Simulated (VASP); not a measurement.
# MoRh (Pmma) in VASP: single point with LDA

Aim: the single point of MoRh with LDA.

All numbers are computed with VASP 6.6.1; they aren't measurements. Logs are shortened: lines on timing, memory, paths and dates and some standing lists are left out, and cuts for length are marked.

## (1) The cell of the first run

It takes space group Pmma (No. 51, orthorhombic). The conventional cell has a = 4.416 Å, b = 2.735 Å, c = 4.813 Å, α = 90.00°, β = 90.00°, γ = 90.00°. Rh (site symmetry mm2) has 8 Mo at 2.70 to 2.78 Å and 4 Rh at 2.73 to 2.77 Å within 3.6 Å. Mo (site symmetry mm2) has 8 Rh at 2.70 to 2.78 Å and 4 Mo at 2.73 to 2.75 Å within 3.6 Å.

## (2) Single point, LDA

INCAR reads:

```
SYSTEM = MoRh
PREC = Accurate ; ENCUT = 520
EDIFF = 1E-6 ; ISMEAR = -1
SIGMA = 0.05 ; LREAL = .False.
LASPH = .True. ; NELM = 60
ALGO = Normal ; ISIF = 2
LWAVE = .False. ; LCHARG = .False.
NBANDS = 37
```

KPOINTS reads:

```
Automatic mesh
0
Gamma
  8 12 8
  0 0 0
```

POSCAR reads:

```
MoRh
1.0
    4.4157910200      0.0000000000      0.0000000000
    0.0000000000      2.7349140700      0.0000000000
    0.0000000000      0.0000000000      4.8131627000
Rh Mo
2 2
Direct
    0.2500000000      0.5000000000      0.3266158300
    0.7500000000      0.5000000000      0.6733841700
    0.2500000000      0.0000000000      0.8291260300
    0.7500000000      0.0000000000      0.1708739700
```

Potentials or basis: VASP PAW LDA potentials, release 64 (Rh_pv, Mo_sv).

On the command line:

```sh
> cat potpaw_LDA.64/Rh_pv/POTCAR potpaw_LDA.64/Mo_sv/POTCAR > POTCAR
> mpirun -np 1 vasp_std > vasp.out
```

OUTCAR:

```text
SYSTEM = MoRh
   PREC = Accurate
   ENCUT = 520
   EDIFF = 1E-6
   ISMEAR = -1
   LREAL = .False.
   LASPH = .True.
   NELM = 60
   ISIF = 2

 ion  position               nearest neighbor table
   1  0.250  0.500  0.327-   4 2.70   4 2.70   4 2.70   4 2.70   3 2.76   3 2.76   2 2.77   2 2.77
                             3 2.78   3 2.78
   2  0.750  0.500  0.673-   3 2.70   3 2.70   3 2.70   3 2.70   4 2.76   4 2.76   1 2.77   1 2.77
                             4 2.78   4 2.78
   3  0.250  0.000  0.829-   2 2.70   2 2.70   2 2.70   2 2.70   4 2.75   4 2.75   1 2.76   1 2.76
                             1 2.78   1 2.78
   4  0.750  0.000  0.171-   1 2.70   1 2.70   1 2.70   1 2.70   3 2.75   3 2.75   2 2.76   2 2.76
                             2 2.78   2 2.78

  LATTYP: Found a simple orthorhombic cell.
 ALAT       =     2.7349140700
 B/A-ratio  =     1.6145995475
 C/A-ratio  =     1.7598954032

  Lattice vectors:

 A1 = (   0.0000000000,  -2.7349140700,   0.0000000000)
 A2 = (   4.4157910200,   0.0000000000,   0.0000000000)
 A3 = (   0.0000000000,   0.0000000000,   4.8131627000)

Analysis of symmetry for initial positions (statically):
=====================================================================
 Subroutine PRICEL returns:
 Original cell was already a primitive cell.

 Routine SETGRP: Setting up the symmetry group for a
 simple orthorhombic supercell.

 Subroutine GETGRP returns: Found  8 space group operations
 (whereof  4 operations were pure point group operations)
 out of a pool of  8 trial point group operations.

The static configuration has the point symmetry C_2h.
 The point group associated with its full space group is D_2h.

Analysis of symmetry for dynamics (positions and initial velocities):
=====================================================================
 Subroutine PRICEL returns:
 Original cell was already a primitive cell.

 Routine SETGRP: Setting up the symmetry group for a
 simple orthorhombic supercell.

 Subroutine GETGRP returns: Found  8 space group operations
 (whereof  4 operations were pure point group operations)
 out of a pool of  8 trial point group operations.

The dynamic configuration has the point symmetry C_2h.
 The point group associated with its full space group is D_2h.

 Subroutine INISYM returns: Found  8 space group operations
 (whereof  4 operations are pure point group operations),
 and found     1 'primitive' translations

----------------------------------------------------------------------------------------

                                     Primitive cell

  volume of cell :      58.1276

  direct lattice vectors                    reciprocal lattice vectors
     4.415791020  0.000000000  0.000000000     0.226459992  0.000000000  0.000000000
     0.000000000  2.734914070  0.000000000     0.000000000  0.365642201  0.000000000
     0.000000000  0.000000000  4.813162700     0.000000000  0.000000000  0.207763598

  length of vectors
     4.415791020  2.734914070  4.813162700     0.226459992  0.365642201  0.207763598

  position of ions in fractional coordinates (direct lattice)
     0.250000000  0.500000000  0.326615830
     0.750000000  0.500000000  0.673384170
     0.250000000  0.000000000  0.829126030
     0.750000000  0.000000000  0.170873970

  ion indices of the primitive-cell ions
   primitive index   ion index
                 1           1
                 2           2
                 3           3
                 4           4

----------------------------------------------------------------------------------------

 KPOINTS: Automatic mesh

Automatic generation of k-mesh.
 Grid dimensions read from file:
 generate k-points for:    8   12    8

 Generating k-lattice:

  Cartesian coordinates                     Fractional coordinates (reciprocal lattice)
     0.028307499  0.000000000  0.000000000     0.125000000  0.000000000  0.000000000
     0.000000000  0.030470183  0.000000000     0.000000000  0.083333333  0.000000000
     0.000000000  0.000000000  0.025970450     0.000000000  0.000000000  0.125000000

  Length of vectors
     0.028307499  0.030470183  0.025970450

  Shift w.r.t. Gamma in fractional coordinates (k-lattice)
     0.000000000  0.000000000  0.000000000

 Subroutine IBZKPT returns following result:
 ===========================================

 Found    175 irreducible k-points:

 Following reciprocal coordinates:
            Coordinates               Weight
  0.000000  0.000000  0.000000      1.000000
  0.125000  0.000000  0.000000      2.000000
  0.250000  0.000000  0.000000      2.000000
  0.375000  0.000000  0.000000      2.000000
  0.500000  0.000000  0.000000      1.000000
  0.000000  0.083333  0.000000      2.000000
[... 16 lines left out ...]
  0.250000  0.333333  0.000000      4.000000
  0.375000  0.333333  0.000000      4.000000
 [... further k-points ...]
   k-points           NKPTS =    175   k-points in BZ     NKDIM =    175   number of bands    NBANDS=     37
   number of dos      NEDOS =    301   number of ions     NIONS =      4
   total plane-waves  NPLWV =  25920
   dimension x,y,z NGX =    36 NGY =   20 NGZ =   36
   dimension x,y,z NGXF=    72 NGYF=   40 NGZF=   72
   ions per type =               2   2
   NGX,Y,Z   is equivalent  to a cutoff of  13.55, 12.16, 12.43 a.u.
   NGXF,Y,Z  is equivalent  to a cutoff of  27.11, 24.31, 24.87 a.u.
 SYSTEM =  MoRh
   PREC   = accura    normal or accurate (medium, high low for compatibility)
   ISTART =      0    job   : 0-new  1-cont  2-samecut
   ICHARG =      2    charge: 1-file 2-atom 10-const
   ISPIN  =      1    spin polarized calculation?
   LNONCOLLINEAR =      F non collinear calculations
   LSORBIT =      F    spin-orbit coupling
   LASPH  =      T    aspherical Exc in radial PAW
   ENCUT  =  520.0 eV  38.22 Ry    6.18 a.u.   8.21  5.09  8.95*2*pi/ulx,y,z
   NELM   =     60;   NELMIN=  2; NELMDL= -5     # of ELM steps
   EDIFF  = 0.1E-05   stopping-criterion for ELM
   LREAL  =      F    real-space projection
   EDIFFG = 0.1E-04   stopping-criterion for IOM
   NSW    =      0    number of steps for IOM
   IBRION =     -1    ionic relax: 0-MD 1-quasi-New 2-CG
   NFREE  =      0    steps in history (QN), initial steepest desc. (CG)
   ISIF   =      2    stress and relaxation
   ISYM   =      2    0-nonsym 1-usesym 2-fastsym
   POTIM  = 0.5000    time-step for ionic-motion
   TEBEG  =    0.0;   TEEND  =   0.0 temperature during run
   PSTRESS=    0.0 pullay stress
   NELECT =      58.0000    total number of electrons
   NUPDOWN=      -1.0000    fix difference up-down
   EMIN   =  10.00;   EMAX   =-10.00  energy-range for DOS
   EFERMI =   0.00;   METHOD = LEGACY
   ISMEAR =    -1;   SIGMA  =   0.05  broadening in eV -4-tet -1-fermi 0-gaus
   EFERMI_NEDOS =   21; number of points for ismear=-14 and -15
   IALGO  =     38    algorithm
   IMIX   =      4    mixing-type and parameters
     AMIX     =   0.40;   BMIX     =  1.00
     AMIX_MAG =   1.60;   BMIX_MAG =  1.00
  volume/ion in A,a.u.               =      14.53        98.07
  Fermi-wavevector in a.u.,A,eV,Ry     =   1.635899  3.091402 36.411459  2.676167
  Thomas-Fermi vector in A             =   2.727295
   LORBIT       =      0    0 simple, 1 ext, 2 COOP (PROOUT), +10 PAW based schemes
   GGA     = CA    functional components
   LHFCALC =     F    Hartree Fock is set to
   AEXX    =    0.0000 exact exchange contribution
   IVDW    =     0    specifies the selected vdW correction
   LEPSILON=     F    determine dielectric tensor
   LRPA    =     F    only Hartree local field effects (RPA)
 non-spin polarized calculation
  energy-cutoff  :      520.00
  volume of cell :       58.13
 maximum number of plane-waves:      1588
 NGX is ok and might be reduce to    36
   NGX = 17   NGY = 11   NGZ = 17

 number of electron      58.0000004 magnetization

 Free energy of the ion-electron system (eV)
  ---------------------------------------------------
  ext. energy  EPLUGINS =         0.00000000
  ---------------------------------------------------
  free energy    TOTEN  =       -42.49661862 eV

  energy without entropy =      -42.47425762  energy(sigma->0) =      -42.48543812

 E-fermi :  12.0461     XC(G=0): -14.0123

 val. band max:       12.0391416755   @ k =   0.2500   0.5000   0.5000
 cond. band min:      12.0487429885   @ k =   0.3750   0.5000   0.5000
 fundamental gap:      0.0096013130
 Fermi energy:        12.0461366613

 k-point     1 :       0.0000    0.0000    0.0000
  band No.  band energies     occupation
      1     -48.4948      2.00000
      2     -48.3879      2.00000
      3     -34.3815      2.00000
      4     -34.3143      2.00000
      5     -34.2198      2.00000
      6     -34.1957      2.00000
[... 29 lines left out ...]
     36      15.4168      0.00000
     37      16.7158      0.00000

 k-point     2 :       0.1250    0.0000    0.0000
  band No.  band energies     occupation
      1     -48.4909      2.00000
      2     -48.3921      2.00000
      3     -34.3786      2.00000
      4     -34.3198      2.00000
      5     -34.2180      2.00000
      6     -34.1925      2.00000
[... 29 lines left out ...]
     36      15.1992      0.00000
     37      16.4031      0.00000

 k-point     3 :       0.2500    0.0000    0.0000
  band No.  band energies     occupation
      1     -48.4798      2.00000
      2     -48.4042      2.00000
      3     -34.3715      2.00000
      4     -34.3320      2.00000
      5     -34.2124      2.00000
      6     -34.1873      2.00000
[... 29 lines left out ...]
     36      15.2518      0.00000
     37      15.5946      0.00000

 k-point     4 :       0.3750    0.0000    0.0000
  band No.  band energies     occupation
      1     -48.4629      2.00000
      2     -48.4220      2.00000
      3     -34.3633      2.00000
      4     -34.3446      2.00000
      5     -34.2030      2.00000
      6     -34.1867      2.00000
[... 29 lines left out ...]
     36      15.2090      0.00000
     37      15.2422      0.00000
[... 683 lines left out ...]
      1     -48.4062      2.00000
      2     -48.3084      2.00000
      3     -34.3540      2.00000
      4     -34.3459      2.00000
      5     -34.3271      2.00000
      6     -34.2875      2.00000
[... 29 lines left out ...]
     36      19.5081      0.00000
     37      19.6210      0.00000

 k-point    23 :       0.2500    0.3333    0.0000
  band No.  band energies     occupation
      1     -48.3948      2.00000
      2     -48.3199      2.00000
      3     -34.3520      2.00000
      4     -34.3426      2.00000
      5     -34.3314      2.00000
      6     -34.2986      2.00000
[... 29 lines left out ...]
     36      17.8540      0.00000
     37      19.9563      0.00000

 k-point    24 :       0.3750    0.3333    0.0000
  band No.  band energies     occupation
      1     -48.3777      2.00000
      2     -48.3372      2.00000
      3     -34.3484      2.00000
      4     -34.3375      2.00000
      5     -34.3357      2.00000
      6     -34.3124      2.00000
[... 29 lines left out ...]
     36      16.3124      0.00000
     37      20.4241      0.00000

 [... further k-points ...]
[... 5 lines left out ...]
  --------------------------------------------------------------------------------------
  -------------------------------------------------------------------------------------
  Total       -3.8543856     -3.5237893     -3.5173676      0.0000000      0.0000000      0.0000000
  in kB     -106.2387629    -97.1265086    -96.9495057      0.0000000      0.0000000      0.0000000
  external PRESSURE =    -100.1049257 kB  Pullay stress =       0.0000000 kB

 VOLUME and BASIS-vectors are now :
 -----------------------------------------------------------------------------
  energy-cutoff  :      520.00
  volume of cell :       58.13
      direct lattice vectors                 reciprocal lattice vectors
     4.415791020  0.000000000  0.000000000     0.226459992  0.000000000  0.000000000
     0.000000000  2.734914070  0.000000000     0.000000000  0.365642201  0.000000000
     0.000000000  0.000000000  4.813162700     0.000000000  0.000000000  0.207763598

 POSITION                                       TOTAL-FORCE (eV/Angst)
 -----------------------------------------------------------------------------------
      1.10395      1.36746      1.57206         0.000000      0.000000     -0.020833
      3.31184      1.36746      3.24111        -0.000000     -0.000000      0.020833
      1.10395      0.00000      3.99072        -0.000000     -0.000000     -0.051392
      3.31184      0.00000      0.82244         0.000000     -0.000000      0.051392
 -----------------------------------------------------------------------------------
    total drift:                                0.000000     -0.000000      0.000000

  FREE ENERGIE OF THE ION-ELECTRON SYSTEM (eV)
  ---------------------------------------------------
  free  energy   TOTEN  =       -42.4966186205 eV

  energy  without entropy=      -42.4742576182  energy(sigma->0) =      -42.48543812
```

Run time: 2.9 min. Hardware: 1 thread of Intel Xeon Platinum 8488C (Sapphire Rapids), shared host; peak memory 0.38 GiB.

Results:

| Quantity | Value |
| --- | --- |
| Free energy | -42.4966 eV |
| Pressure | -10.0 GPa |
| Largest force | 0.051 eV/Å |
| Band gap on the k mesh | zero (band 29 reaches 13.58 eV, above the bottom of band 30 at 11.00 eV) |

Forces in eV/Å, atoms in the order of the input:
```
Rh   0.000  0.000 -0.021
Rh   0.000  0.000  0.021
Mo   0.000  0.000 -0.051
Mo   0.000  0.000  0.051
```

Levels at points of the mesh, in eV from the Fermi level:
| k point | band 26 | band 27 | band 28 | band 29 | band 30 | band 31 | band 32 | band 33 |
| --- | --- | --- | --- | --- | --- | --- | --- | --- |
| (0.00, 0.00, 0.00) | -1.40 | -1.28 | -0.88 | -0.80 | -0.41 | 1.49 | 2.10 | 2.46 |
| (0.50, 0.00, 0.00) | -1.91 | -1.06 | -1.06 | 0.70 | 0.70 | 1.34 | 1.34 | 1.94 |
| (0.00, 0.50, 0.00) | -1.12 | -0.99 | -0.82 | -0.48 | 0.66 | 1.46 | 1.95 | 3.08 |
| (0.50, 0.50, 0.00) | -1.53 | -1.37 | -1.37 | 0.05 | 0.05 | 1.29 | 1.29 | 3.39 |
| (0.00, 0.00, 0.50) | -1.70 | -1.37 | -1.05 | -0.98 | -0.92 | -0.44 | 0.92 | 1.40 |
| (0.50, 0.00, 0.50) | -1.68 | -1.36 | -1.36 | -1.05 | -1.05 | 1.26 | 1.26 | 1.46 |
| (0.00, 0.50, 0.50) | -1.03 | -0.93 | -0.29 | 1.24 | 1.46 | 1.51 | 3.11 | 3.27 |
| (0.50, 0.50, 0.50) | 0.27 | 0.47 | 0.47 | 1.54 | 1.54 | 1.66 | 1.66 | 3.09 |
